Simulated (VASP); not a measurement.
Write the native input for VASP 6.6.1 that does the following.

| Item | Value |
| --- | --- |
| Task | single point |
| Functional | r2SCAN |
| Potentials or basis | VASP PAW PBE potentials, release 64 (Sb, Pd) |
| Cutoff | 520 eV |
| k mesh | 3 × 3 × 2 |
| Occupations | fermi-dirac, width 0.086 eV |
| Spin | no spin polarisation |
| Dipole correction | no |
| Further INCAR settings | LREAL = Auto; ALGO = Normal; EDIFF = 1e-07; NBANDS = 74 |

The system is SbPd.

```xyz
16
Lattice="8.1980 0.0000 0.0000 -4.0990 7.0997 0.0000 0.0000 0.0000 5.6632" Properties=species:S:1:pos:R:3 pbc="T T T"
Sb   -0.0036    2.3993    1.4060
Sb    2.1067    1.1733    4.2991
Sb   -1.9985    5.9664    1.3821
Sb   -0.0045    4.7195    4.2595
Sb    4.1118    2.3383    1.4176
Sb    6.1078    1.2458    4.2257
Sb    2.0304    5.9610    1.4508
Sb    4.1346    4.7219    4.2343
Pd    0.0208   -0.0061   -0.0006
Pd    0.0145   -0.0555    2.8301
Pd   -2.0396    3.5362    0.0158
Pd   -2.1118    3.5198    2.8493
Pd    4.0520   -0.0497    0.0061
Pd    4.0608    0.0101    2.7856
Pd    2.0251    3.5550   -0.0089
Pd    2.0746    3.5448    2.8237
```

One way to write it, as run:

POSCAR

```
SbPd
1.0
    8.1980070773      0.0000000001      0.0000000000
   -4.0990035387      7.0996823893      0.0000000000
    0.0000000000      0.0000000000      5.6632365182
Sb Pd
8 8
Direct
    0.1685348045      0.3379383567      0.2482635142
    0.3396034444      0.1652561249      0.7591210408
    0.1764026787      0.8403733678      0.2440530244
    0.3318278735      0.6647501594      0.7521303386
    0.6662339025      0.3293520571      0.2503231139
    0.8327725179      0.1754699621      0.7461646686
    0.6674772868      0.8396115028      0.2561710067
    0.8368833991      0.6650811601      0.7476809394
    0.0021017176     -0.0008587708     -0.0000997663
   -0.0021346666     -0.0078155609      0.4997320862
    0.0002469624      0.4980787599      0.0027904538
   -0.0097156210      0.4957637267      0.5031151340
    0.4907684902     -0.0070069332      0.0010820668
    0.4960545751      0.0014183733      0.4918768607
    0.4973915244      0.5007239486     -0.0015650062
    0.5027062128      0.4992933212      0.4985972228
```

INCAR.step1

```
PREC = Accurate
ENCUT = 520
ISMEAR = -1
SIGMA = 0.086
LREAL = Auto
LASPH = True
NELM = 80
NBANDS = 74
GGA = PE
ALGO = Normal
EDIFF = 1E-4
LWAVE = True
LCHARG = False
```

INCAR.step2

```
PREC = Accurate
ENCUT = 520
EDIFF = 1E-7
ISMEAR = -1
SIGMA = 0.086
LREAL = Auto
LASPH = True
NELM = 80
ALGO = Normal
ISIF = 2
LWAVE = False
LCHARG = True
METAGGA = R2SCAN
LMIXTAU = True
LELF = True
LVHAR = True
NBANDS = 74
ISTART = 1
```

KPOINTS

```
regular mesh
0
Gamma
  3 3 2
```

Potentials or basis: VASP PAW PBE potentials, release 64 (Sb, Pd).

Launch:

```console
$ cat potpaw_PBE.64/Sb/POTCAR potpaw_PBE.64/Pd/POTCAR > POTCAR
$ cp INCAR.step1 INCAR
$ mpirun -np 1 vasp_std > vasp.out
$ cp INCAR.step2 INCAR
$ mpirun -np 1 vasp_std > vasp.out
```

Results of the run:

```json
{"Pressure": "0.6 GPa", "Largest force": "1.006 eV/Å", "Band gap on the k mesh": "zero (bands 60 and 61 overlap by 0.94 eV)"}
```

Caveat: the k points lie up to 0.55 Å⁻¹ apart, too coarse for converged energies and pressures of a metal; the PAW data sets were made with another functional, which shifts forces and pressure a little; spin-orbit coupling is left out, which moves the levels of the heavy elements.

Run time: 11 min on 1 thread of Intel(R) Xeon(R) 6975P-C (Granite Rapids), on a shared host, peak memory 0.54 GiB.
